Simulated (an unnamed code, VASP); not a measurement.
# YVO4 (Wakefieldite-(Y)) in two plane-wave programs

One calculation is typed for both programs; each brings its own data sets. How far apart do they land? The cell is taken from a series of runs on this material, whose earlier steps may have relaxed, scaled, displaced or heated it; both programs get it as it stands.

Program: the unnamed code. Level of theory: plane waves, with VASP 6.6.1 beside it; PBEsol, DFT+U. Results are calculated unless marked as measured.

### Step 1. Starting point

The structure is tetragonal, space group I4_1/amd (No. 141). The conventional cell has a = 7.118 Å, b = 7.118 Å, c = 6.289 Å, α = 90.00°, β = 90.00°, γ = 90.00°. Y has 8 O at 2.30 to 2.43 Å nearest. Nearest to V lie 4 O at 1.71 Å. Nearest to O lie 1 V at 1.71 Å and 2 Y at 2.30 to 2.43 Å. Farther neighbours and most contacts between anions are not listed.

### Step 2. The unnamed code: relaxation of cell and atoms, PBEsol, DFT+U

The unnamed code runs on its default PAW (the set named soft_2) files.

The relaxed volume is the usual yardstick between codes: in a stiff, nearly cubic crystal its relative difference is about their pressure difference at one cell divided by the bulk modulus.

File input.yaml:

```yaml
crystal:
  lattice:
    - [-3.55915, 3.55915, 3.14465]
    - [3.55915, -3.55915, 3.14465]
    - [3.55915, 3.55915, -3.14465]
  atoms:
    - { symbol: "Y", position: [0.75, 0.25, 0.5] }
    - { symbol: "Y", position: [0.0, 0.0, 0.0] }
    - { symbol: V, position: [0.5, 0.5, 0.0] }
    - { symbol: V, position: [0.25, 0.75, 0.5] }
    - { symbol: O, position: [0.51, 0.3258, 0.1842] }
    - { symbol: O, position: [0.0758, 0.3916, 0.3158] }
    - { symbol: O, position: [0.1416, 0.3258, 0.8158] }
    - { symbol: O, position: [0.0758, 0.76, 0.6842] }
    - { symbol: O, position: [0.24, 0.9242, 0.3158] }
    - { symbol: O, position: [0.6742, 0.49, 0.8158] }
    - { symbol: O, position: [0.6084, 0.9242, 0.6842] }
    - { symbol: O, position: [0.6742, 0.8584, 0.1842] }
kpoints:
  mp_grid: { grid: [6, 6, 6] }
hamiltonian:
  xc: pbesol
  hubbard:
    sites: [{ species: V, l: d, u_eff: 3.25 }]
    projectors: ortho-atomic
scf:
  occupations: { method: gaussian, width: 0.02 }
output:
  forces: true
  stress: true
  eigenvalues: true
relax:
  adjacent_minimum: "off"
  f_tol: 0.005
  max_steps: 80
  cell: { stress_tol: 0.05 }
```

Run with:

```sh
dft run input.yaml --threads 16 --pin off --max-ram 61440MiB --backend cuda --events-out ev --progress --plain --runs-dir out --max-vram 78GiB
```

Numbers of over 12 decimals in the logs are rounded to 6 here.

The log of the run:

```text
Engine: dft, aarch64-unknown-linux-gnu
Pseudopotentials: kind: paw
Pseudopotential: Y, paw, valence charge 11, recommended cutoff 420 eV (normal), Y.paw
Pseudopotential: V, paw, valence charge 13, recommended cutoff 420 eV (normal), V.paw
Pseudopotential: O, paw, valence charge 6, recommended cutoff 420 eV (normal), O.paw
Functional definition: PBEsol
  exchange = pbesol_x
  correlation = pbesol_c
device memory: the entry about to start is reckoned to put 3.6 GiB on a device that reports 149.5 GiB free (of which the cap on the GPU budget leaves the run 78.0 GiB)
GPU FFT provider: cuFFT
GPU libraries: cuBLAS 13.8.1, cuFFT 12.4.0, cuSOLVER 12.3.2
GPU matrix products: emulated (plane waves: as basis.precision tells), large ones in fixed point in workspaces of 1.00 GiB
[...]
Basis set: ecut = 420 eV, 3111 PW (Γ), exchange–correlation on 80×80×80 points (8 copies of the dense FFT grid, shifted against one another)
[...]
k-points: 30 of 216
[...]
- { symbol: O, position: [0.074701, 0.390137, 0.315436] }
    - { symbol: O, position: [0.140137, 0.324701, 0.815436] }
    - { symbol: O, position: [0.074701, 0.759266, 0.684564] }
    - { symbol: O, position: [0.240734, 0.925299, 0.315436] }
    - { symbol: O, position: [0.675299, 0.490734, 0.815436] }
    - { symbol: O, position: [0.609863, 0.925299, 0.684564] }
    - { symbol: O, position: [0.675299, 0.859863, 0.184564] }
```

The job ended after 6.3 s (1 × NVIDIA GB200 (shared by up to 2 runs) with 16 threads of Arm Neoverse V2, shared host; peak memory 1.2 GiB).

### Step 3. VASP: relaxation of cell and atoms, PBEsol, DFT+U

The same cell, functional, mesh and smearing now go to VASP, with its own data sets.

Lines of VASP's logs that name or quote its potential files are left out.

File INCAR:

```
SYSTEM = YVO4
PREC = Accurate
ENCUT = 600
EDIFF = 1E-07
NELM = 200
ISMEAR = 0
SIGMA = 0.02
LREAL = .FALSE.
ALGO = Normal
GGA = PS
NBANDS = 60
LDAU = .TRUE.
LDAUTYPE = 2
LDAUL = -1 2 -1
LDAUU = 0 3.25 0
LDAUJ = 0 0 0
LDAUPRINT = 1
LASPH = .TRUE.
LMAXMIX = 4
LORBIT = 11
LWAVE = .FALSE.
LCHARG = .FALSE.
ISIF = 3
IBRION = 2
NSW = 80
EDIFFG = -0.005
GGA_COMPAT = .FALSE.
NELMIN = 4
EFERMI = MIDGAP
KPAR = 2
```

File POSCAR:

```
YVO4
1.0
   -3.5591500000      3.5591500000      3.1446500000
    3.5591500000     -3.5591500000      3.1446500000
    3.5591500000      3.5591500000     -3.1446500000
Y V O
2 2 8
Direct
    0.7500000000      0.2500000000      0.5000000000
    0.0000000000      0.0000000000      0.0000000000
    0.5000000000      0.5000000000      0.0000000000
    0.2500000000      0.7500000000      0.5000000000
    0.5100000000      0.3258000000      0.1842000000
    0.0758000000      0.3916000000      0.3158000000
    0.1416000000      0.3258000000      0.8158000000
    0.0758000000      0.7600000000      0.6842000000
    0.2400000000      0.9242000000      0.3158000000
    0.6742000000      0.4900000000      0.8158000000
    0.6084000000      0.9242000000      0.6842000000
    0.6742000000      0.8584000000      0.1842000000
```

File KPOINTS:

```
Automatic mesh
0
Gamma
6 6 6
0 0 0
```

Potentials, in the order of the species: Y_sv, V_sv and O (PBE family, release 64).

Run with:

```sh
mpirun -np 2 vasp_std
```

The log of the run:

```text
[banner, memory and clock lines left out]
running    2 mpi-ranks, on    1 nodes
 distrk:  each k-point on    1 cores,    2 groups
 distr:  one band on    1 cores,    1 groups

 POSCAR found type information on POSCAR Y V O
 POSCAR found :  3 types and      12 ions
|                                                                             |
|               ----> ADVICE to this user running VASP <----                  |
|                                                                             |
|     You enforced a specific xc type in the INCAR file but a different       |
|     [... a line on the potential file left out ...]
|     I HOPE YOU KNOW WHAT YOU ARE DOING!                                     |
|                                                                             |

 LDA part: xc-table for (Slater+PW92), standard interpolation
 POSCAR, INCAR and KPOINTS ok, starting setup
 FFT: planning ... GRIDC
 FFT: planning ... GRID_SOFT
 FFT: planning ... GRID
 WAVECAR not read
 entering main loop
       N       E                     dE             d eps       ncg     rms          rms(c)
DAV:   1     0.111844971375E+04    0.11184E+04   -0.57592E+04  3600   0.183E+03
DAV:   2    -0.289221646817E+02   -0.11474E+04   -0.11040E+04  4208   0.491E+02
DAV:   3    -0.130038754962E+03   -0.10112E+03   -0.10047E+03  4476   0.150E+02
DAV:   4    -0.133543942074E+03   -0.35052E+01   -0.34981E+01  5472   0.247E+01
DAV:   5    -0.133652426394E+03   -0.10848E+00   -0.10844E+00  5032   0.389E+00    0.862E+01
DAV:   6    -0.111689194196E+03    0.21963E+02   -0.18945E+02  4996   0.903E+01    0.471E+01
DAV:   7    -0.109227918744E+03    0.24613E+01   -0.13283E+02  4656   0.884E+01    0.492E+01
DAV:   8    -0.106376439796E+03    0.28515E+01   -0.16087E+01  4304   0.188E+01    0.247E+01
DAV:   9    -0.104638976981E+03    0.17375E+01   -0.55054E+00  4996   0.201E+01    0.745E+00
DAV:  10    -0.104536588491E+03    0.10239E+00   -0.19776E+00  4760   0.890E+00    0.420E+00
DAV:  11    -0.104497005413E+03    0.39583E-01   -0.11475E-01  4480   0.305E+00    0.542E-01
DAV:  12    -0.104498646175E+03   -0.16408E-02   -0.13312E-02  4572   0.563E-01    0.364E-01
DAV:  13    -0.104498069735E+03    0.57644E-03   -0.20064E-03  4832   0.400E-01    0.183E-01
DAV:  14    -0.104498046575E+03    0.23160E-04   -0.52207E-04  4432   0.136E-01    0.280E-02
DAV:  15    -0.104498048727E+03   -0.21522E-05   -0.33685E-05  5184   0.400E-02    0.300E-02
DAV:  16    -0.104498047059E+03    0.16679E-05   -0.11679E-05  4344   0.232E-02    0.448E-03
DAV:  17    -0.104498046903E+03    0.15588E-06   -0.11507E-06  4236   0.529E-03    0.399E-03
DAV:  18    -0.104498047037E+03   -0.13333E-06   -0.34039E-07  3352   0.312E-03    0.227E-03
DAV:  19    -0.104498046965E+03    0.71277E-07   -0.14953E-07  2464   0.201E-03
   1 F= -.10449805E+03 E0= -.10449805E+03  d E =-.104498E+03
[... from here on, the cycles between the ionic steps are left out ...]
   2 F= -.10444522E+03 E0= -.10444522E+03  d E =0.528266E-01
   3 F= -.10452648E+03 E0= -.10452648E+03  d E =-.284372E-01
   4 F= -.10453183E+03 E0= -.10453183E+03  d E =-.534154E-02
   5 F= -.10453201E+03 E0= -.10453201E+03  d E =-.552894E-02
   6 F= -.10453223E+03 E0= -.10453223E+03  d E =-.220780E-03
   7 F= -.10453239E+03 E0= -.10453239E+03  d E =-.373002E-03
   8 F= -.10453238E+03 E0= -.10453238E+03  d E =0.101156E-04
   9 F= -.10453244E+03 E0= -.10453244E+03  d E =-.498085E-04
 curvature:  -0.36 expect dE=-0.724E-05 dE for cont linesearch -0.179E-10
 trial: gam= 0.08893 g(F)=  0.287E-08 g(S)=  0.203E-04 ort =-0.147E-06 (trialstep = 0.765E+00)
 search vector abs. value=  0.237E-04
 bond charge predicted
       N       E                     dE             d eps       ncg     rms          rms(c)
DAV:   1    -0.104532467876E+03   -0.31855E-04   -0.20905E-03  3608   0.271E-01    0.496E-02
DAV:   2    -0.104532453655E+03    0.14220E-04   -0.66072E-05  3800   0.481E-02    0.244E-02
DAV:   3    -0.104532447947E+03    0.57087E-05   -0.15622E-05  4272   0.270E-02    0.185E-02
DAV:   4    -0.104532445819E+03    0.21271E-05   -0.64718E-06  4412   0.228E-02    0.642E-03
DAV:   5    -0.104532445887E+03   -0.67526E-07   -0.14661E-06  4212   0.622E-03    0.313E-03
DAV:   6    -0.104532445896E+03   -0.90822E-08   -0.14000E-07  2300   0.193E-03
  10 F= -.10453245E+03 E0= -.10453245E+03  d E =-.996882E-05
 trial-energy change:   -0.000010  1 .order   -0.000010   -0.000016   -0.000004
 step:   1.0730(harm=  1.0730)  dis= 0.00014  next Energy=  -104.532447 (dE=-0.109E-04)
 reached required accuracy - stopping structural energy minimisation
```

(Part 1 of 2 ends here.)

[Lines on the potential files, build, host, timing and source positions are cut from VASP's logs without a mark.]

[Logs are printed without paths, hosts, clocks, repeated set-up lines and the standing remarks that a program may print on its own settings, such as how far it seeks lower states.]

[Hosts, paths, dates, database ids (printed as entryN), source tags and the programs' standing remarks are cut or masked in the printed files.]

[VASP runs that did not converge can be left out without a line of their own.]
